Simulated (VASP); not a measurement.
# S in VASP: notebook, part 2 of 2

VASP 6.6.1. The steps go on from the part before.

**3. Molecular dynamics, PBEsol+D3(BJ)**

File INCAR:

```
ALGO = Normal
EDIFF = 1E-5
ENCUT = 350
GGA = PS
GGA_COMPAT = F
IBRION = 0
ISIF = 2
ISMEAR = 1
ISYM = 0
IVDW = 12
LANGEVIN_GAMMA = 20
LASPH = T
LCHARG = F
LREAL = F
LWAVE = F
MAXMIX = 40
MDALGO = 3
NELM = 120
NELMIN = 4
NSW = 10
POTIM = 1.0
PREC = Normal
RANDOM_SEED = 429 0 0
SIGMA = 0.15
TEBEG = 1200.0
TEEND = 1200.0
```

File KPOINTS:

```
k-points
0
Gamma
  2 2 2
```

File POSCAR:

```
S
1.0
    3.2770000000      1.8919768400      1.7226666600
   -3.2770000000      1.8919768400      1.7226666600
    0.0000000000     -3.7839536600      1.7226666600
S
8
Direct
    0.0000000000      0.0000000000      0.0000000000
    0.0000000000      0.0000000000      0.5000000000
    0.0000000000      0.5000000000      0.0000000000
    0.0000000000      0.5000000000      0.5000000000
    0.5000000000      0.0000000000      0.0000000000
    0.5000000000      0.0000000000      0.5000000000
    0.5000000000      0.5000000000      0.0000000000
    0.5000000000      0.5000000000      0.5000000000
```

Potentials or basis: VASP PAW PBE potentials, release 64 (S).

On the command line:

```console
$ cat potpaw_PBE.64/S/POTCAR > POTCAR
$ mpirun -np 1 vasp_std > vasp.out
```

OUTCAR:

```text
EDIFF = 1E-5
   ENCUT = 350
   GGA = PS
   IBRION = 0
   ISIF = 2
   ISMEAR = 1
   ISYM = 0
   IVDW = 12
   LASPH = T
   LREAL = F
   NELM = 120
   NELMIN = 4
   NSW = 10
   POTIM = 1.0
   PREC = Normal
   TEBEG = 1200.0
 IVDW          = 12

 ion  position               nearest neighbor table
   1  0.000  0.000  0.000-   2 2.08   2 2.08   5 2.08   3 2.08   3 2.08   5 2.08   6 2.56   4 2.56
                             4 2.56   6 2.56   7 2.56   7 2.56   8 2.58   8 2.58
   2  0.000  0.000  0.500-   1 2.08   1 2.08   6 2.08   4 2.08   4 2.08   6 2.08   3 2.56   3 2.56
                             5 2.56   5 2.56   8 2.56   8 2.56   7 2.58   7 2.58
   3  0.000  0.500  0.000-   4 2.08   4 2.08   7 2.08   1 2.08   1 2.08   7 2.08   8 2.56   2 2.56
                             2 2.56   8 2.56   5 2.56   5 2.56   6 2.58   6 2.58
   4  0.000  0.500  0.500-   3 2.08   3 2.08   8 2.08   2 2.08   2 2.08   8 2.08   1 2.56   1 2.56
                             7 2.56   7 2.56   6 2.56   6 2.56   5 2.58   5 2.58
   5  0.500  0.000  0.000-   6 2.08   6 2.08   7 2.08   1 2.08   7 2.08   1 2.08   8 2.56   8 2.56
                             2 2.56   2 2.56   3 2.56   3 2.56   4 2.58   4 2.58
   6  0.500  0.000  0.500-   5 2.08   5 2.08   8 2.08   2 2.08   8 2.08   2 2.08   1 2.56   7 2.56
                             7 2.56   1 2.56   4 2.56   4 2.56   3 2.58   3 2.58
   7  0.500  0.500  0.000-   8 2.08   8 2.08   3 2.08   5 2.08   5 2.08   3 2.08   4 2.56   6 2.56
                             6 2.56   4 2.56   1 2.56   1 2.56   2 2.58   2 2.58
   8  0.500  0.500  0.500-   7 2.08   7 2.08   4 2.08   6 2.08   6 2.08   4 2.08   5 2.56   5 2.56
                             3 2.56   3 2.56   2 2.56   2 2.56   1 2.58   1 2.58

IMPORTANT INFORMATION: All symmetrisations will be switched off!
NOSYMM: (Re-)initialisation of all symmetry stuff for point group C_1.

----------------------------------------------------------------------------------------

                                     Primitive cell

  volume of cell :      64.0833

  direct lattice vectors                    reciprocal lattice vectors
     3.277000000  1.891976840  1.722666660     0.152578578  0.088091283  0.193498452
    -3.277000000  1.891976840  1.722666660    -0.152578578  0.088091283  0.193498452
     0.000000000 -3.783953660  1.722666660     0.000000000 -0.176182566  0.193498453

  length of vectors
     4.157629828  4.157629828  4.157629820     0.261690557  0.261690557  0.261690558

  position of ions in fractional coordinates (direct lattice)
     0.000000000  0.000000000  0.000000000
     0.000000000  0.000000000  0.500000000
     0.000000000  0.500000000  0.000000000
     0.000000000  0.500000000  0.500000000
     0.500000000  0.000000000  0.000000000
     0.500000000  0.000000000  0.500000000
     0.500000000  0.500000000  0.000000000
     0.500000000  0.500000000  0.500000000

  ion indices of the primitive-cell ions
   primitive index   ion index
                 1           1
                 2           2
                 3           3
                 4           4
                 5           5
                 6           6
                 7           7
                 8           8

----------------------------------------------------------------------------------------

 KPOINTS: k-points

Automatic generation of k-mesh.
 Grid dimensions read from file:
 generate k-points for:    2    2    2

 Generating k-lattice:

  Cartesian coordinates                     Fractional coordinates (reciprocal lattice)
     0.076289289  0.044045642  0.096749226     0.500000000  0.000000000  0.000000000
    -0.076289289  0.044045642  0.096749226     0.000000000  0.500000000  0.000000000
     0.000000000 -0.088091283  0.096749227     0.000000000  0.000000000  0.500000000

  Length of vectors
     0.130845279  0.130845279  0.130845279

  Shift w.r.t. Gamma in fractional coordinates (k-lattice)
     0.000000000  0.000000000  0.000000000

 Subroutine IBZKPT returns following result:
 ===========================================

 Found      8 irreducible k-points:

 Following reciprocal coordinates:
            Coordinates               Weight
  0.000000  0.000000  0.000000      1.000000
  0.500000 -0.000000  0.000000      1.000000
 -0.000000  0.500000  0.000000      1.000000
  0.000000  0.000000  0.500000      1.000000
  0.500000  0.500000  0.000000      1.000000
  0.500000 -0.000000  0.500000      1.000000
 -0.000000  0.500000  0.500000      1.000000
  0.500000  0.500000  0.500000      1.000000
   k-points           NKPTS =      8   k-points in BZ     NKDIM =      8   number of bands    NBANDS=     29
   number of dos      NEDOS =    301   number of ions     NIONS =      8
   total plane-waves  NPLWV =   8000
   dimension x,y,z NGX =    20 NGY =   20 NGZ =   20
   dimension x,y,z NGXF=    40 NGYF=   40 NGZF=   40
   ions per type =               8
   NGX,Y,Z   is equivalent  to a cutoff of   8.00,  8.00,  8.00 a.u.
   NGXF,Y,Z  is equivalent  to a cutoff of  15.99, 15.99, 15.99 a.u.
 SYSTEM =  unknown system
   PREC   = normal    normal or accurate (medium, high low for compatibility)
   ISTART =      0    job   : 0-new  1-cont  2-samecut
   ICHARG =      2    charge: 1-file 2-atom 10-const
   ISPIN  =      1    spin polarized calculation?
   LNONCOLLINEAR =      F non collinear calculations
   LSORBIT =      F    spin-orbit coupling
   LASPH  =      T    aspherical Exc in radial PAW
   ENCUT  =  350.0 eV  25.72 Ry    5.07 a.u.   6.34  6.34  6.34*2*pi/ulx,y,z
   NELM   =    120;   NELMIN=  4; NELMDL= -5     # of ELM steps
   EDIFF  = 0.1E-04   stopping-criterion for ELM
   LREAL  =      F    real-space projection
   EDIFFG = 0.1E-03   stopping-criterion for IOM
   NSW    =     10    number of steps for IOM
   IBRION =      0    ionic relax: 0-MD 1-quasi-New 2-CG
   NFREE  =      0    steps in history (QN), initial steepest desc. (CG)
   ISIF   =      2    stress and relaxation
   ISYM   =      0    0-nonsym 1-usesym 2-fastsym
   POTIM  = 1.0000    time-step for ionic-motion
   TEBEG  = 1200.0;   TEEND  =1200.0 temperature during run
   PSTRESS=    0.0 pullay stress
   NELECT =      48.0000    total number of electrons
   NUPDOWN=      -1.0000    fix difference up-down
   EMIN   =  10.00;   EMAX   =-10.00  energy-range for DOS
   EFERMI =   0.00;   METHOD = LEGACY
   ISMEAR =     1;   SIGMA  =   0.15  broadening in eV -4-tet -1-fermi 0-gaus
   EFERMI_NEDOS =   21; number of points for ismear=-14 and -15
   IALGO  =     38    algorithm
   IMIX   =      4    mixing-type and parameters
     AMIX     =   0.40;   BMIX     =  1.00
     AMIX_MAG =   1.60;   BMIX_MAG =  1.00
  volume/ion in A,a.u.               =       8.01        54.06
  Fermi-wavevector in a.u.,A,eV,Ry     =   1.486758  2.809565 30.074995  2.210450
  Thomas-Fermi vector in A             =   2.600004
   LORBIT       =      0    0 simple, 1 ext, 2 COOP (PROOUT), +10 PAW based schemes
   GGA     = PS    functional components
   LHFCALC =     F    Hartree Fock is set to
   AEXX    =    0.0000 exact exchange contribution
   IVDW    =    12    specifies the selected vdW correction
   LEPSILON=     F    determine dielectric tensor
   LRPA    =     F    only Hartree local field effects (RPA)
 molecular dynamics for ions
 non-spin polarized calculation
 Methfessel and Paxton  Order N= 1 SIGMA  =   0.15
  energy-cutoff  :      350.00
  volume of cell :       64.08
 maximum number of plane-waves:       959
   NGX = 13   NGY = 13   NGZ = 13

--------------------------------------- Ionic step        1  -------------------------------------------

 number of electron      47.9999945 magnetization

 Free energy of the ion-electron system (eV)
  ---------------------------------------------------
  ext. energy  EPLUGINS =         0.00000000
  ---------------------------------------------------
  free energy    TOTEN  =       -11.91372739 eV

  energy without entropy =      -11.92025003  energy(sigma->0) =      -11.91590160

------------------------ aborting loop because EDIFF is reached ----------------------------------------

 Edisp (eV)   -4.82762

 E8    (eV) :    -2.7775
[... 149 lines left out ...]
  ENERGY OF THE ELECTRON-ION-THERMOSTAT SYSTEM (eV)
  ---------------------------------------------------
% ion-electron   TOTEN  =       -16.686862  see above
  kinetic energy EKIN   =         1.332935
  kin. lattice  EKIN_LAT=         0.000000  (temperature 1289.00 K)
  nose potential ES     =         0.000000
  nose kinetic   EPS    =         0.000000
  ---------------------------------------------------
  total energy   ETOTAL =       -15.353928 eV

[... ionic steps 4 to 7 ...]

--------------------------------------- Ionic step        8  -------------------------------------------

 number of electron      47.9999981 magnetization

------------------------ aborting loop because EDIFF is reached ----------------------------------------
[... 107 lines left out ...]
--------------------------------------- Ionic step       10  -------------------------------------------

 number of electron      47.9999992 magnetization

 Free energy of the ion-electron system (eV)
  ---------------------------------------------------
  ext. energy  EPLUGINS =         0.00000000
  ---------------------------------------------------
  free energy    TOTEN  =       -11.29668932 eV

  energy without entropy =      -11.30015519  energy(sigma->0) =      -11.29784461

 E-fermi :  20.5856     XC(G=0): -14.6004

 val. band max:       20.4789720490   @ k =   0.5000  -0.0000   0.5000
 cond. band min:      21.1223559831   @ k =   0.5000   0.5000   0.0000
 fundamental gap:      0.6433839341
 Fermi energy:        20.5856309681

 k-point     1 :       0.0000    0.0000    0.0000
  band No.  band energies     occupation
      1      -6.0376      2.00000
      2       2.0883      2.00000
      3       2.3633      2.00000
      4       2.4179      2.00000
      5       4.4835      2.00000
      6       4.6132      2.00000
[... 290 lines left out ...]
  ENERGY OF THE ELECTRON-ION-THERMOSTAT SYSTEM (eV)
  ---------------------------------------------------
% ion-electron   TOTEN  =       -16.124356  see above
  kinetic energy EKIN   =         1.028388
  kin. lattice  EKIN_LAT=         0.000000  (temperature  994.49 K)
  nose potential ES     =         0.000000
  nose kinetic   EPS    =         0.000000
  ---------------------------------------------------
  total energy   ETOTAL =       -15.095968 eV
```

It took 18 s on 1 thread of Intel Xeon 6975P-C (Granite Rapids), shared host; peak memory 0.15 GiB.

Results:

* Dispersion energy per atom: -0.603 eV

The path:
| step | potential energy change (eV) | largest force (eV/Å) | pressure (GPa) | volume (Å³) | temperature (K) |
| --- | --- | --- | --- | --- | --- |
| 1 | 0.0000 | 0.0000 | 174.10 | 64.08 | 1284 |
| 2 | 0.0137 | 0.6970 | 174.16 | 64.08 | 1355 |
| 3 | 0.0545 | 1.4364 | 174.36 | 64.08 | 1289 |
| 4 | 0.1159 | 2.0949 | 174.66 | 64.08 | 1278 |
| 5 | 0.1937 | 2.6928 | 175.04 | 64.08 | 1150 |
| 6 | 0.2669 | 3.1834 | 175.42 | 64.08 | 1091 |
| 7 | 0.3600 | 3.7251 | 175.88 | 64.08 | 1157 |
| 8 | 0.4475 | 4.1578 | 176.32 | 64.08 | 1185 |
| 9 | 0.5369 | 4.5560 | 176.77 | 64.08 | 1141 |
| 10 | 0.6170 | 4.8393 | 177.17 | 64.08 | 994 |

Caveat: the k points lie up to 0.82 Å⁻¹ apart; three body term missing; the PAW data sets were made with another functional, which shifts forces and pressure a little.
